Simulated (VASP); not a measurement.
# Si (P1) in VASP: single point with LDA

Aim: the single point of Si with LDA.

Program: VASP 6.6.1. These are calculated values, not measurements. Logs are shortened: lines on timing, memory, paths and dates and some standing lists are left out, and cuts for length are marked.

### 1 The cell of the first run

The typed cell holds 4 atoms: a = 3.802 Å, b = 3.801 Å, c = 6.290 Å, α = 90.02°, β = 89.98°, γ = 120.00°.

### 2 Single point, LDA

File INCAR:

```
PREC = Accurate ; ENCUT = 520
EDIFF = 1E-6 ; ISMEAR = 0
SIGMA = 0.03 ; LREAL = False
LASPH = True ; NELM = 60
ALGO = Normal ; ISIF = 2
LWAVE = False ; LCHARG = False
NBANDS = 16
```

File KPOINTS:

```
Automatic mesh
0
Gamma
  12 12 6
```

File POSCAR:

```
Si
1.0
    3.8021658683      0.0002369892      0.0005313981
   -1.9008726173      3.2919571859     -0.0005355533
    0.0008649450     -0.0004802397      6.2899105524
Si
4
Direct
    0.3335065474      0.6669728376      0.0630563841
    0.6664656019      0.3330542576      0.5630584382
    0.3330912282      0.6662834488      0.4369442706
    0.6669366225      0.3336894559      0.9369409072
```

Potentials or basis: VASP PAW LDA potentials, release 64 (Si).

Command:

```sh
$ cat potpaw_LDA.64/Si/POTCAR > POTCAR
$ mpirun -np 1 vasp_std > vasp.out
```

OUTCAR:

```text
PREC = Accurate
   ENCUT = 520
   EDIFF = 1E-6
   ISMEAR = 0
   LREAL = False
   LASPH = True
   NELM = 60
   ISIF = 2

 ion  position               nearest neighbor table
   1  0.334  0.667  0.063-   4 2.33   4 2.33   4 2.33   3 2.35
   2  0.666  0.333  0.563-   3 2.33   3 2.33   3 2.33   4 2.35
   3  0.333  0.666  0.437-   2 2.33   2 2.33   2 2.33   1 2.35
   4  0.667  0.334  0.937-   1 2.33   1 2.33   1 2.33   2 2.35

  LATTYP: Found a triclinic cell.
 ALAT       =     3.8013549042
 B/A-ratio  =     2.3955758167
 C/A-ratio  =     1.0002133472
 COS(alpha) =     0.0001002650
 COS(beta)  =     0.4999973772
 COS(gamma) =     0.6263013003

  Lattice vectors:

 A1 = (  -1.9008726173,   3.2919571859,  -0.0005355533)
 A2 = (  -0.0004443113,   6.5846316007,  -6.2904502609)
 A3 = (  -3.8021658683,  -0.0002369892,  -0.0005313981)

Analysis of symmetry for initial positions (statically):
=====================================================================
 Subroutine PRICEL returns:
 Original cell was already a primitive cell.

 Routine SETGRP: Setting up the symmetry group for a
 triclinic supercell.

 Subroutine GETGRP returns: Found  1 space group operations
 (whereof  1 operations were pure point group operations)
 out of a pool of  2 trial point group operations.

The static configuration has the point symmetry C_1 .

Analysis of symmetry for dynamics (positions and initial velocities):
=====================================================================
 Subroutine PRICEL returns:
 Original cell was already a primitive cell.

 Routine SETGRP: Setting up the symmetry group for a
 triclinic supercell.

 Subroutine GETGRP returns: Found  1 space group operations
 (whereof  1 operations were pure point group operations)
 out of a pool of  2 trial point group operations.

The dynamic configuration has the point symmetry C_1 .

 Subroutine INISYM returns: Found  1 space group operations
 (whereof  1 operations are pure point group operations),
 and found     1 'primitive' translations

----------------------------------------------------------------------------------------

                                     Primitive cell

  volume of cell :      78.7309

  direct lattice vectors                    reciprocal lattice vectors
     3.802165868  0.000236989  0.000531398     0.262998527  0.151863058 -0.000024571
    -1.900872617  3.291957186 -0.000535553    -0.000018937  0.303759727  0.000023195
     0.000864945 -0.000480240  6.289910552    -0.000022221  0.000013034  0.158984777

  length of vectors
     3.802165913  3.801354904  6.289910630     0.303694936  0.303759729  0.158984779

  position of ions in fractional coordinates (direct lattice)
     0.333506547  0.666972838  0.063056384
     0.666465602  0.333054258  0.563058438
     0.333091228  0.666283449  0.436944271
     0.666936623  0.333689456  0.936940907

  ion indices of the primitive-cell ions
   primitive index   ion index
                 1           1
                 2           2
                 3           3
                 4           4

----------------------------------------------------------------------------------------

 KPOINTS: Automatic mesh

Automatic generation of k-mesh.
 Grid dimensions read from file:
 generate k-points for:   12   12    6

 Generating k-lattice:

  Cartesian coordinates                     Fractional coordinates (reciprocal lattice)
     0.021916544  0.012655255 -0.000002048     0.083333333  0.000000000  0.000000000
    -0.000001578  0.025313311  0.000001933     0.000000000  0.083333333 -0.000000000
    -0.000003703  0.000002172  0.026497463     0.000000000  0.000000000  0.166666667

  Length of vectors
     0.025307911  0.025313311  0.026497463

  Shift w.r.t. Gamma in fractional coordinates (k-lattice)
     0.000000000  0.000000000  0.000000000

 -----------------------------------------------------------------------------
|                                                                             |
|           W    W    AA    RRRRR   N    N  II  N    N   GGGG   !!!           |
|           W    W   A  A   R    R  NN   N  II  NN   N  G    G  !!!           |
|           W    W  A    A  R    R  N N  N  II  N N  N  G       !!!           |
|           W WW W  AAAAAA  RRRRR   N  N N  II  N  N N  G  GGG   !            |
|           WW  WW  A    A  R   R   N   NN  II  N   NN  G    G                |
|           W    W  A    A  R    R  N    N  II  N    N   GGGG   !!!           |
|                                                                             |
|     Your reciprocal lattice and k-lattice belong to different lattice       |
|     classes:                                                                |
|                                                                             |
|        The reciprocal lattice is triclinic,                                 |
|        whereas your k-lattice is base-centered monoclinic.                  |
|                                                                             |
|     Results are often still useful ...                                      |
|                                                                             |
 -----------------------------------------------------------------------------

 Subroutine IBZKPT returns following result:
 ===========================================

 Found    436 irreducible k-points:

 Following reciprocal coordinates:
            Coordinates               Weight
  0.000000  0.000000  0.000000      1.000000
  0.083333  0.000000 -0.000000      2.000000
  0.166667  0.000000 -0.000000      2.000000
  0.250000  0.000000 -0.000000      2.000000
  0.333333  0.000000 -0.000000      2.000000
  0.416667  0.000000 -0.000000      2.000000
[... 16 lines left out ...]
  0.250000  0.166667 -0.000000      2.000000
  0.333333  0.166667 -0.000000      2.000000
 [... further k-points ...]
   k-points           NKPTS =    436   k-points in BZ     NKDIM =    436   number of bands    NBANDS=     16
   number of dos      NEDOS =    301   number of ions     NIONS =      4
   total plane-waves  NPLWV =  37632
   dimension x,y,z NGX =    28 NGY =   28 NGZ =   48
   dimension x,y,z NGXF=    56 NGYF=   56 NGZF=   96
   ions per type =               4
   NGX,Y,Z   is equivalent  to a cutoff of  12.24, 12.25, 12.69 a.u.
   NGXF,Y,Z  is equivalent  to a cutoff of  24.49, 24.49, 25.37 a.u.
 SYSTEM =  unknown system
   PREC   = accura    normal or accurate (medium, high low for compatibility)
   ISTART =      0    job   : 0-new  1-cont  2-samecut
   ICHARG =      2    charge: 1-file 2-atom 10-const
   ISPIN  =      1    spin polarized calculation?
   LNONCOLLINEAR =      F non collinear calculations
   LSORBIT =      F    spin-orbit coupling
   LASPH  =      T    aspherical Exc in radial PAW
   ENCUT  =  520.0 eV  38.22 Ry    6.18 a.u.   7.07  7.07 11.70*2*pi/ulx,y,z
   NELM   =     60;   NELMIN=  2; NELMDL= -5     # of ELM steps
   EDIFF  = 0.1E-05   stopping-criterion for ELM
   LREAL  =      F    real-space projection
   EDIFFG = 0.1E-04   stopping-criterion for IOM
   NSW    =      0    number of steps for IOM
   IBRION =     -1    ionic relax: 0-MD 1-quasi-New 2-CG
   NFREE  =      0    steps in history (QN), initial steepest desc. (CG)
   ISIF   =      2    stress and relaxation
   ISYM   =      2    0-nonsym 1-usesym 2-fastsym
   POTIM  = 0.5000    time-step for ionic-motion
   TEBEG  =    0.0;   TEEND  =   0.0 temperature during run
   PSTRESS=    0.0 pullay stress
   NELECT =      16.0000    total number of electrons
   NUPDOWN=      -1.0000    fix difference up-down
   EMIN   =  10.00;   EMAX   =-10.00  energy-range for DOS
   EFERMI =   0.00;   METHOD = LEGACY
   ISMEAR =     0;   SIGMA  =   0.03  broadening in eV -4-tet -1-fermi 0-gaus
   EFERMI_NEDOS =   21; number of points for ismear=-14 and -15
   IALGO  =     38    algorithm
   IMIX   =      4    mixing-type and parameters
     AMIX     =   0.40;   BMIX     =  1.00
     AMIX_MAG =   1.60;   BMIX_MAG =  1.00
  volume/ion in A,a.u.               =      19.68       132.83
  Fermi-wavevector in a.u.,A,eV,Ry     =   0.962498  1.818857 12.604463  0.926402
  Thomas-Fermi vector in A             =   2.091962
   LORBIT       =      0    0 simple, 1 ext, 2 COOP (PROOUT), +10 PAW based schemes
   GGA     = CA    functional components
   LHFCALC =     F    Hartree Fock is set to
   AEXX    =    0.0000 exact exchange contribution
   IVDW    =     0    specifies the selected vdW correction
   LEPSILON=     F    determine dielectric tensor
   LRPA    =     F    only Hartree local field effects (RPA)
 non-spin polarized calculation
 Gauss-broadening in eV      SIGMA  =   0.03
  energy-cutoff  :      520.00
  volume of cell :       78.73
 maximum number of plane-waves:      2138
   NGX = 15   NGY = 15   NGZ = 23

 number of electron      15.9999998 magnetization

 Free energy of the ion-electron system (eV)
  ---------------------------------------------------
  ext. energy  EPLUGINS =         0.00000000
  ---------------------------------------------------
  free energy    TOTEN  =       -23.80034578 eV

  energy without entropy =      -23.80034578  energy(sigma->0) =      -23.80034578

 E-fermi :   6.3292     XC(G=0):  -9.6660

 val. band max:        6.2113426441   @ k =   0.0000   0.0000   0.0000
 cond. band min:       6.4774121731   @ k =   0.0000   0.5000   0.0000
 fundamental gap:      0.2660695290
 Fermi energy:         6.3292192115

 k-point     1 :       0.0000    0.0000    0.0000
  band No.  band energies     occupation
      1      -6.1445      2.00000
      2      -3.8048      2.00000
      3      -1.1461      2.00000
      4       4.6643      2.00000
      5       4.6673      2.00000
      6       5.8385      2.00000
[... 8 lines left out ...]
     15      10.3641      0.00000
     16      12.0999      0.00000

 k-point     2 :       0.0833    0.0000   -0.0000
  band No.  band energies     occupation
      1      -6.0620      2.00000
      2      -3.7209      2.00000
      3      -1.0986      2.00000
      4       3.9559      2.00000
      5       4.4913      2.00000
      6       5.5852      2.00000
[... 8 lines left out ...]
     15      10.6807      0.00000
     16      11.5592      0.00000
[... 387 lines left out ...]
      5       1.6347      2.00000
      6       2.1769      2.00000
[... 8 lines left out ...]
     15      12.3772      0.00000
     16      12.8489      0.00000

 k-point    24 :       0.3333    0.1667   -0.0000
  band No.  band energies     occupation
      1      -4.0401      2.00000
      2      -1.9552      2.00000
      3      -1.6299      2.00000
      4       0.6748      2.00000
      5       1.3854      2.00000
      6       2.0387      2.00000
[... 8 lines left out ...]
     15      12.6380      0.00000
     16      12.6717      0.00000

 [... further k-points ...]
[... 5 lines left out ...]
  --------------------------------------------------------------------------------------
  -------------------------------------------------------------------------------------
  Total        0.0236965      0.0340276      0.0211321     -0.0036805      0.0036707     -0.0064159
  in kB        0.4822253      0.6924625      0.4300395     -0.0748984      0.0746980     -0.1305631
  external PRESSURE =       0.5349091 kB  Pullay stress =       0.0000000 kB

 VOLUME and BASIS-vectors are now :
 -----------------------------------------------------------------------------
  energy-cutoff  :      520.00
  volume of cell :       78.73
      direct lattice vectors                 reciprocal lattice vectors
     3.802165868  0.000236989  0.000531398     0.262998527  0.151863058 -0.000024571
    -1.900872617  3.291957186 -0.000535553    -0.000018937  0.303759727  0.000023195
     0.000864945 -0.000480240  6.289910552    -0.000022221  0.000013034  0.158984777

 POSITION                                       TOTAL-FORCE (eV/Angst)
 -----------------------------------------------------------------------------------
      0.00027      2.19569      0.39644         0.000397      0.000292     -0.000664
      1.90141      1.09629      3.54176         0.000001     -0.000501     -0.000914
      0.00033      2.19325      2.74816         0.000399      0.002545      0.000606
      1.90231      1.09820      5.89345        -0.000797     -0.002337      0.000972
 -----------------------------------------------------------------------------------
    total drift:                                0.000000      0.000000      0.000000

  FREE ENERGIE OF THE ION-ELECTRON SYSTEM (eV)
  ---------------------------------------------------
  free  energy   TOTEN  =       -23.8003457841 eV

  energy  without entropy=      -23.8003457841  energy(sigma->0) =      -23.80034578
```

Run time: 4.7 min. Hardware: 1 thread of Intel Xeon Platinum 8488C (Sapphire Rapids), shared host; peak memory 0.45 GiB.

Results:

```yaml
Free_energy: -23.8003 eV
Pressure: 0.1 GPa
Band_gap_on_the_k_mesh: 0.27 eV, indirect (least direct gap 1.00 eV)
```

Forces on the atoms (eV/Å):
```
Si   0.000  0.000 -0.001
Si   0.000 -0.001 -0.001
Si   0.000  0.003  0.001
Si  -0.001 -0.002  0.001
```

Levels at points of the mesh, in eV from the valence-band top:
```tsv
k point	band 4	band 5	band 6	band 7	band 8	band 9	band 10	band 11	band 12	band 13
(0.00, 0.00, 0.00)	-1.55	-1.54	-0.37	0.00	0.00	1.00	1.95	1.95	2.30	3.61
(0.50, 0.00, 0.00)	-6.05	-4.79	-3.12	-3.10	-1.47	0.27	2.29	2.86	3.05	4.41
(0.00, 0.50, 0.00)	-6.05	-4.79	-3.12	-3.10	-1.47	0.27	2.29	2.86	3.05	4.42
(0.50, 0.50, 0.00)	-6.05	-4.79	-3.12	-3.10	-1.47	0.27	2.29	2.86	3.05	4.41
(0.00, 0.00, 0.50)	-4.31	-0.95	-0.95	-0.94	-0.94	1.78	1.78	2.93	2.93	2.93
(0.50, 0.00, 0.50)	-7.37	-2.51	-2.51	-2.47	-2.47	0.80	0.80	1.55	1.55	5.60
(0.00, 0.50, 0.50)	-7.37	-2.51	-2.51	-2.47	-2.47	0.80	0.80	1.55	1.55	5.60
(0.50, 0.50, 0.50)	-7.37	-2.51	-2.51	-2.47	-2.47	0.80	0.80	1.54	1.55	5.60
```

Caveat: the cell differs from its parent crystal (all atoms moved at random, sigma 0.05 Å a component, cell strained at random, sigma 0.01, then relaxed in part). A k mesh can miss the band edges.
